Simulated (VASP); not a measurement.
# LuPd (Pm-3m) in VASP: single point with LDA

Aim: the single point of LuPd with LDA.

Program: VASP 6.6.1. These are calculated values, not measurements. Logs are shortened: lines on timing, memory, paths and dates and some standing lists are left out, and cuts for length are marked.

### Step 1. The cell of the first run

It takes space group Pm-3m (No. 221, cubic). The conventional cell has a = 3.415 Å, b = 3.415 Å, c = 3.415 Å, α = 90.00°, β = 90.00°, γ = 90.00°. Lu (site symmetry m-3m) has 8 Pd at 2.96 Å and 6 Lu at 3.42 Å within 3.9 Å. Within 3.9 Å of Pd (site symmetry m-3m) lie 8 Lu at 2.96 Å and 6 Pd at 3.42 Å.

### Step 2. Single point, LDA, collinear spin

Input file POSCAR:

```
LuPd
1.0
    3.4150000000      0.0000000000      0.0000000000
    0.0000000000      3.4150000000      0.0000000000
    0.0000000000      0.0000000000      3.4150000000
Lu Pd
1 1
Direct
    0.0000000000      0.0000000000      0.0000000000
    0.5000000000      0.5000000000      0.5000000000
```

Input file INCAR.step1:

```
SYSTEM = LuPd
  ALGO = Normal
  EDIFF = 1E-7
  ENCUT = 520
  GGA = CA
  ISIF = 2
  ISMEAR = -1
  ISPIN = 2
  LASPH = .TRUE.
  LCHARG = .TRUE.
  LMAXMIX = 4
  LREAL = .FALSE.
  LWAVE = .FALSE.
  MAGMOM = 0 0.6
  NBANDS = 28
  NELM = 150
  PREC = Accurate
  SIGMA = 0.03
```

Input file KPOINTS.step1:

```
k-points
0
G
  10 10 10
  0 0 0
```

Input file INCAR.step2:

```
SYSTEM = LuPd
  ALGO = Normal
  EDIFF = 1E-7
  ENCUT = 520
  GGA = CA
  ICHARG = 11
  ISIF = 2
  ISMEAR = -5
  ISPIN = 2
  LASPH = .TRUE.
  LCHARG = .FALSE.
  LMAXMIX = 4
  LORBIT = 10
  LREAL = .FALSE.
  LWAVE = .FALSE.
  MAGMOM = 0 0.6
  NBANDS = 28
  NEDOS = 1001
  NELM = 150
  PREC = Accurate
  SIGMA = 0.03
```

Input file KPOINTS.step2:

```
k-points
0
G
  15 15 15
  0 0 0
```

Potentials or basis: VASP PAW PBE potentials, release 64 (Lu, Pd).

Run with:

```sh
$ cat potpaw_PBE.64/Lu/POTCAR potpaw_PBE.64/Pd/POTCAR > POTCAR
$ cp INCAR.step1 INCAR
$ cp KPOINTS.step1 KPOINTS
$ mpirun -np 1 vasp_std > vasp.out
$ cp INCAR.step2 INCAR
$ cp KPOINTS.step2 KPOINTS
$ mpirun -np 1 vasp_std > vasp.out
```

OUTCAR:

```text
SYSTEM = LuPd
   EDIFF = 1E-7
   ENCUT = 520
   GGA = CA
   ICHARG = 11
   ISIF = 2
   ISMEAR = -5
   ISPIN = 2
   LASPH = .TRUE.
   LORBIT = 10
   LREAL = .FALSE.
   NELM = 150
   PREC = Accurate

 ion  position               nearest neighbor table
   1  0.000  0.000  0.000-   2 2.96   2 2.96   2 2.96   2 2.96   2 2.96   2 2.96   2 2.96   2 2.96

   2  0.500  0.500  0.500-   1 2.96   1 2.96   1 2.96   1 2.96   1 2.96   1 2.96   1 2.96   1 2.96

  LATTYP: Found a simple cubic cell.
 ALAT       =     3.4150000000

  Lattice vectors:

 A1 = (   3.4150000000,   0.0000000000,   0.0000000000)
 A2 = (   0.0000000000,   3.4150000000,   0.0000000000)
 A3 = (   0.0000000000,   0.0000000000,   3.4150000000)

Analysis of symmetry for initial positions (statically):
=====================================================================
 Subroutine PRICEL returns:
 Original cell was already a primitive cell.

 Routine SETGRP: Setting up the symmetry group for a
 simple cubic supercell.

 Subroutine GETGRP returns: Found 48 space group operations
 (whereof 48 operations were pure point group operations)
 out of a pool of 48 trial point group operations.

The static configuration has the point symmetry O_h .

Analysis of symmetry for dynamics (positions and initial velocities):
=====================================================================
 Subroutine PRICEL returns:
 Original cell was already a primitive cell.

 Routine SETGRP: Setting up the symmetry group for a
 simple cubic supercell.

 Subroutine GETGRP returns: Found 48 space group operations
 (whereof 48 operations were pure point group operations)
 out of a pool of 48 trial point group operations.

The dynamic configuration has the point symmetry O_h .

Analysis of structural, dynamic, and magnetic symmetry:
=====================================================================
 Subroutine PRICEL returns:
 Original cell was already a primitive cell.

 Routine SETGRP: Setting up the symmetry group for a
 simple cubic supercell.

 Subroutine GETGRP returns: Found 48 space group operations
 (whereof 48 operations were pure point group operations)
 out of a pool of 48 trial point group operations.

The overall configuration has the point symmetry O_h .

 Subroutine INISYM returns: Found 48 space group operations
 (whereof 48 operations are pure point group operations),
 and found     1 'primitive' translations

----------------------------------------------------------------------------------------

                                     Primitive cell

  volume of cell :      39.8265

  direct lattice vectors                    reciprocal lattice vectors
     3.415000000  0.000000000  0.000000000     0.292825769  0.000000000  0.000000000
     0.000000000  3.415000000  0.000000000     0.000000000  0.292825769  0.000000000
     0.000000000  0.000000000  3.415000000     0.000000000  0.000000000  0.292825769

  length of vectors
     3.415000000  3.415000000  3.415000000     0.292825769  0.292825769  0.292825769

  position of ions in fractional coordinates (direct lattice)
     0.000000000  0.000000000  0.000000000
     0.500000000  0.500000000  0.500000000

  ion indices of the primitive-cell ions
   primitive index   ion index
                 1           1
                 2           2

----------------------------------------------------------------------------------------

 KPOINTS: k-points

Automatic generation of k-mesh.
 Grid dimensions read from file:
 generate k-points for:   15   15   15

 Generating k-lattice:

  Cartesian coordinates                     Fractional coordinates (reciprocal lattice)
     0.019521718  0.000000000  0.000000000     0.066666667  0.000000000  0.000000000
     0.000000000  0.019521718  0.000000000     0.000000000  0.066666667  0.000000000
     0.000000000  0.000000000  0.019521718     0.000000000  0.000000000  0.066666667

  Length of vectors
     0.019521718  0.019521718  0.019521718

  Shift w.r.t. Gamma in fractional coordinates (k-lattice)
     0.000000000  0.000000000  0.000000000

 TETIRR: Found   1667 inequivalent tetrahedra from    20250

 Subroutine IBZKPT returns following result:
 ===========================================

 Found    120 irreducible k-points:

 Following reciprocal coordinates:
            Coordinates               Weight
  0.000000  0.000000  0.000000      1.000000
  0.066667  0.000000  0.000000      6.000000
  0.133333  0.000000  0.000000      6.000000
  0.200000  0.000000  0.000000      6.000000
  0.266667  0.000000  0.000000      6.000000
  0.333333  0.000000  0.000000      6.000000
[... 16 lines left out ...]
  0.266667  0.200000  0.000000     24.000000
  0.333333  0.200000  0.000000     24.000000
 [... further k-points ...]
   k-points           NKPTS =    120   k-points in BZ     NKDIM =    120   number of bands    NBANDS=     28
   number of dos      NEDOS =   1001   number of ions     NIONS =      2
   total plane-waves  NPLWV =  21952
   dimension x,y,z NGX =    28 NGY =   28 NGZ =   28
   dimension x,y,z NGXF=    56 NGYF=   56 NGZF=   56
   ions per type =               1   1
   NGX,Y,Z   is equivalent  to a cutoff of  13.63, 13.63, 13.63 a.u.
   NGXF,Y,Z  is equivalent  to a cutoff of  27.26, 27.26, 27.26 a.u.
 SYSTEM =  LuPd
   PREC   = accura    normal or accurate (medium, high low for compatibility)
   ISTART =      0    job   : 0-new  1-cont  2-samecut
   ICHARG =     11    charge: 1-file 2-atom 10-const
   ISPIN  =      2    spin polarized calculation?
   LNONCOLLINEAR =      F non collinear calculations
   LSORBIT =      F    spin-orbit coupling
   LASPH  =      T    aspherical Exc in radial PAW
   ENCUT  =  520.0 eV  38.22 Ry    6.18 a.u.   6.35  6.35  6.35*2*pi/ulx,y,z
   NELM   =    150;   NELMIN=  2; NELMDL=  0     # of ELM steps
   EDIFF  = 0.1E-06   stopping-criterion for ELM
   LREAL  =      F    real-space projection
   EDIFFG = 0.1E-05   stopping-criterion for IOM
   NSW    =      0    number of steps for IOM
   IBRION =     -1    ionic relax: 0-MD 1-quasi-New 2-CG
   NFREE  =      0    steps in history (QN), initial steepest desc. (CG)
   ISIF   =      2    stress and relaxation
   ISYM   =      2    0-nonsym 1-usesym 2-fastsym
   POTIM  = 0.5000    time-step for ionic-motion
   TEBEG  =    0.0;   TEEND  =   0.0 temperature during run
   PSTRESS=    0.0 pullay stress
   NELECT =      35.0000    total number of electrons
   NUPDOWN=      -1.0000    fix difference up-down
   EMIN   =  10.00;   EMAX   =-10.00  energy-range for DOS
   EFERMI =   0.00;   METHOD = LEGACY
   ISMEAR =    -5;   SIGMA  =   0.03  broadening in eV -4-tet -1-fermi 0-gaus
   EFERMI_NEDOS =   21; number of points for ismear=-14 and -15
   IALGO  =     38    algorithm
   IMIX   =      4    mixing-type and parameters
     AMIX     =   0.40;   BMIX     =  1.00
     AMIX_MAG =   1.60;   BMIX_MAG =  1.00
  volume/ion in A,a.u.               =      19.91       134.38
  Fermi-wavevector in a.u.,A,eV,Ry     =   1.568099  2.963277 33.455834  2.458934
  Thomas-Fermi vector in A             =   2.670181
   LORBIT       =     10    0 simple, 1 ext, 2 COOP (PROOUT), +10 PAW based schemes
   GGA     = CA    functional components
   LHFCALC =     F    Hartree Fock is set to
   AEXX    =    0.0000 exact exchange contribution
   IVDW    =     0    specifies the selected vdW correction
   LEPSILON=     F    determine dielectric tensor
   LRPA    =     F    only Hartree local field effects (RPA)
 spin polarized calculation
 Fermi weights with tetrahedron method with Bloechl corrections
  energy-cutoff  :      520.00
  volume of cell :       39.83
 maximum number of plane-waves:      1087
 NGX is ok and might be reduce to    28

 number of electron      35.0000009 magnetization      -0.0000203

 Free energy of the ion-electron system (eV)
  ---------------------------------------------------
  ext. energy  EPLUGINS =         0.00000000
  ---------------------------------------------------
  free energy    TOTEN  =       -13.50693615 eV

  energy without entropy =      -13.50693615  energy(sigma->0) =      -13.50693615

 E-fermi :   5.5457     XC(G=0): -12.4196

 val. band max:        5.6262375053   @ k =   0.4000   0.4000   0.2667
 cond. band min:       5.5657866251   @ k =   0.4000   0.2667   0.2000
 fundamental gap:     -0.0604508802
 Fermi energy:         5.5456640840

 spin component 1

 k-point     1 :       0.0000    0.0000    0.0000
  band No.  band energies     occupation
      1     -50.4589      1.00000
      2     -21.2020      1.00000
      3     -21.2020      1.00000
      4     -21.2020      1.00000
      5      -1.5912      1.00000
      6       0.4856      1.00000
[... 20 lines left out ...]
     27      20.6677      0.00000
     28      20.6677      0.00000

 k-point     2 :       0.0667    0.0000    0.0000
  band No.  band energies     occupation
      1     -50.4583      1.00000
      2     -21.2167      1.00000
      3     -21.2010      1.00000
      4     -21.2010      1.00000
      5      -1.5082      1.00000
      6       0.4714      1.00000
[... 20 lines left out ...]
     27      20.3035      0.00000
     28      20.8137      0.00000

 k-point     3 :       0.1333    0.0000    0.0000
  band No.  band energies     occupation
      1     -50.4567      1.00000
      2     -21.2580      1.00000
      3     -21.1984      1.00000
      4     -21.1984      1.00000
      5      -1.2637      1.00000
      6       0.4396      1.00000
[... 616 lines left out ...]
      3     -21.2992      1.00000
      4     -21.1806      1.00000
      5       0.1245      1.00000
      6       0.4115      1.00000
[... 20 lines left out ...]
     27      20.1698      0.00000
     28      22.1768      0.00000

 k-point    24 :       0.3333    0.2000    0.0000
  band No.  band energies     occupation
      1     -50.4452      1.00000
      2     -21.4353      1.00000
      3     -21.2931      1.00000
      4     -21.1756      1.00000
      5       0.3669      1.00000
      6       0.4325      1.00000
[... 20 lines left out ...]
     27      19.6679      0.00000
     28      21.6075      0.00000

 [... further k-points ...]

 spin component 2

 k-point     1 :       0.0000    0.0000    0.0000
  band No.  band energies     occupation
      1     -50.4589      1.00000
      2     -21.2020      1.00000
      3     -21.2020      1.00000
      4     -21.2020      1.00000
      5      -1.5912      1.00000
      6       0.4856      1.00000
[... 20 lines left out ...]
     27      20.6677      0.00000
     28      20.6677      0.00000

 k-point     2 :       0.0667    0.0000    0.0000
  band No.  band energies     occupation
      1     -50.4583      1.00000
      2     -21.2167      1.00000
      3     -21.2011      1.00000
      4     -21.2011      1.00000
      5      -1.5082      1.00000
      6       0.4714      1.00000
[... 20 lines left out ...]
     27      20.3034      0.00000
     28      20.8137      0.00000

 k-point     3 :       0.1333    0.0000    0.0000
  band No.  band energies     occupation
      1     -50.4568      1.00000
      2     -21.2580      1.00000
      3     -21.1984      1.00000
      4     -21.1984      1.00000
      5      -1.2637      1.00000
      6       0.4396      1.00000
[... 616 lines left out ...]
      3     -21.2992      1.00000
      4     -21.1806      1.00000
      5       0.1245      1.00000
      6       0.4115      1.00000
[... 20 lines left out ...]
     27      20.1698      0.00000
     28      22.1767      0.00000

 k-point    24 :       0.3333    0.2000    0.0000
  band No.  band energies     occupation
      1     -50.4452      1.00000
      2     -21.4353      1.00000
      3     -21.2931      1.00000
      4     -21.1756      1.00000
      5       0.3669      1.00000
      6       0.4325      1.00000
[... 20 lines left out ...]
     27      19.6679      0.00000
     28      21.6075      0.00000

 [... further k-points ...]
[... 5 lines left out ...]
  --------------------------------------------------------------------------------------
  -------------------------------------------------------------------------------------
  Total       -1.6217413     -1.6217413     -1.6217413     -0.0000000     -0.0000000     -0.0000000
  in kB      -65.2409118    -65.2409118    -65.2409118     -0.0000000     -0.0000000     -0.0000000
  external PRESSURE =     -65.2409118 kB  Pullay stress =       0.0000000 kB

 VOLUME and BASIS-vectors are now :
 -----------------------------------------------------------------------------
  energy-cutoff  :      520.00
  volume of cell :       39.83
      direct lattice vectors                 reciprocal lattice vectors
     3.415000000  0.000000000  0.000000000     0.292825769  0.000000000  0.000000000
     0.000000000  3.415000000  0.000000000     0.000000000  0.292825769  0.000000000
     0.000000000  0.000000000  3.415000000     0.000000000  0.000000000  0.292825769

 POSITION                                       TOTAL-FORCE (eV/Angst)
 -----------------------------------------------------------------------------------
      0.00000      0.00000      0.00000         0.000000      0.000000      0.000000
      1.70750      1.70750      1.70750         0.000000      0.000000      0.000000
 -----------------------------------------------------------------------------------
    total drift:                               -0.000000      0.000000      0.000000

  FREE ENERGIE OF THE ION-ELECTRON SYSTEM (eV)
  ---------------------------------------------------
  free  energy   TOTEN  =       -13.5069361532 eV

  energy  without entropy=      -13.5069361532  energy(sigma->0) =      -13.50693615

 total charge

# of ion       s       p       d       f       tot
--------------------------------------------------
    1        2.326   6.089   0.817  13.998  23.229
    2        0.587   0.382   8.512   0.000   9.481
--------------------------------------------------
tot          2.912   6.471   9.329  13.998  32.710

 magnetization (x)

# of ion       s       p       d       f       tot
--------------------------------------------------
    1       -0.000  -0.000  -0.000  -0.000  -0.000
    2        0.000  -0.000   0.000   0.000  -0.000
--------------------------------------------------
tot         -0.000  -0.000  -0.000  -0.000  -0.000
```

Run time: 2.2 min. Hardware: 1 thread of Intel Xeon 6975P-C (Granite Rapids), shared host; peak memory 0.32 GiB.

What came out:

| Quantity | Value |
| --- | --- |
| Net moment | 0.00 μB per cell |
| Valence electrons inside the program's atomic spheres | Lu 23.23; Pd 9.48 |

Levels at points of the mesh, in eV from the Fermi level:
Spin up:
```csv
k point,band 15,band 16,band 17,band 18,band 19,band 20
"(0.00, 0.00, 0.00)",-2.90,-2.90,-2.90,1.61,1.61,5.72
```
Spin down:
| k point | band 15 | band 16 | band 17 | band 18 | band 19 | band 20 |
| --- | --- | --- | --- | --- | --- | --- |
| (0.00, 0.00, 0.00) | -2.90 | -2.90 | -2.90 | 1.61 | 1.61 | 5.72 |

Caveat: the PAW data sets were made with another functional, which shifts forces and pressure a little; spin-orbit coupling is left out, which moves the levels of the heavy elements; tetrahedron occupations give inexact forces and stress in metals.
